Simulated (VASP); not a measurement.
Write the native input for VASP 6.6.1 that does the following.

| Item | Value |
| --- | --- |
| Task | work function |
| Functional | PBE |
| Potentials or basis | VASP PAW PBE potentials, release 64 (C, Zr_sv, N) |
| Cutoff | 520 eV |
| k mesh | 9 × 9 × 1 |
| Occupations | gaussian, width 0.05 eV |
| Spin | no spin polarisation |
| Dipole correction | yes |
| Further INCAR settings | ALGO = Fast; EDIFF = 1e-07 |

The structure of Zr4C3N2 lies in POSCAR:

```
Zr4C3N2
1.0
    3.2899655959      0.0000000000      0.0000000000
   -1.6449827980      2.8491937837      0.0000000000
    0.0000000000      0.0000000000     25.7452365812
C Zr N
3 4 2
Direct
    0.6666666667      0.3333333333      0.2913160256
    0.3333333333      0.6666666667      0.5000000000
    0.0000000000      0.0000000000      0.7086839744
    0.3333333333      0.6666666667      0.3429030756
    0.6666666667      0.3333333333      0.4484129501
    0.0000000000      0.0000000000      0.5515870499
    0.3333333333      0.6666666667      0.6570969244
    0.0000000000      0.0000000000      0.3956580128
    0.6666666667      0.3333333333      0.6043419872
```

The cell isn't the ideal one: the (0 0 1) slab of Zr2CN, cut from the database cell, not relaxed.

These files were run (other wordings do the same):

INCAR

```
SYSTEM = Zr4C3N2
ALGO = Fast
DIPOL = 0.5 0.5 0.500
EDIFF = 1E-7
ENCUT = 520
GGA = PE
IDIPOL = 3
ISIF = 2
ISMEAR = 0
LASPH = .True.
LCHARG = .True.
LDIPOL = .True.
LELF = .True.
LREAL = .False.
LVACPOTAV = .True.
LVHAR = .True.
LWAVE = .False.
NELM = 100
PREC = Accurate
SIGMA = 0.05
```

KPOINTS

```
k-points
0
Gamma
  9 9 1
  0 0 0
```

Potentials or basis: VASP PAW PBE potentials, release 64 (C, Zr_sv, N).

Run with:

```sh
$ cat potpaw_PBE.64/C/POTCAR potpaw_PBE.64/Zr_sv/POTCAR potpaw_PBE.64/N/POTCAR > POTCAR
$ mpirun -np 1 vasp_std > vasp.out
```

Results of the run:

| Item | Value |
| --- | --- |
| Largest force | 1.842 eV/Å |
| Band gap on the k mesh | none (metal or under the smearing width) |
| Work function of the upper face | 6.97 eV |
| Work function of the lower face | 6.97 eV |

It took 5.2 min on 1 thread of Intel(R) Xeon(R) Platinum 8488C (Sapphire Rapids) (shared host), peak memory 0.38 GiB.
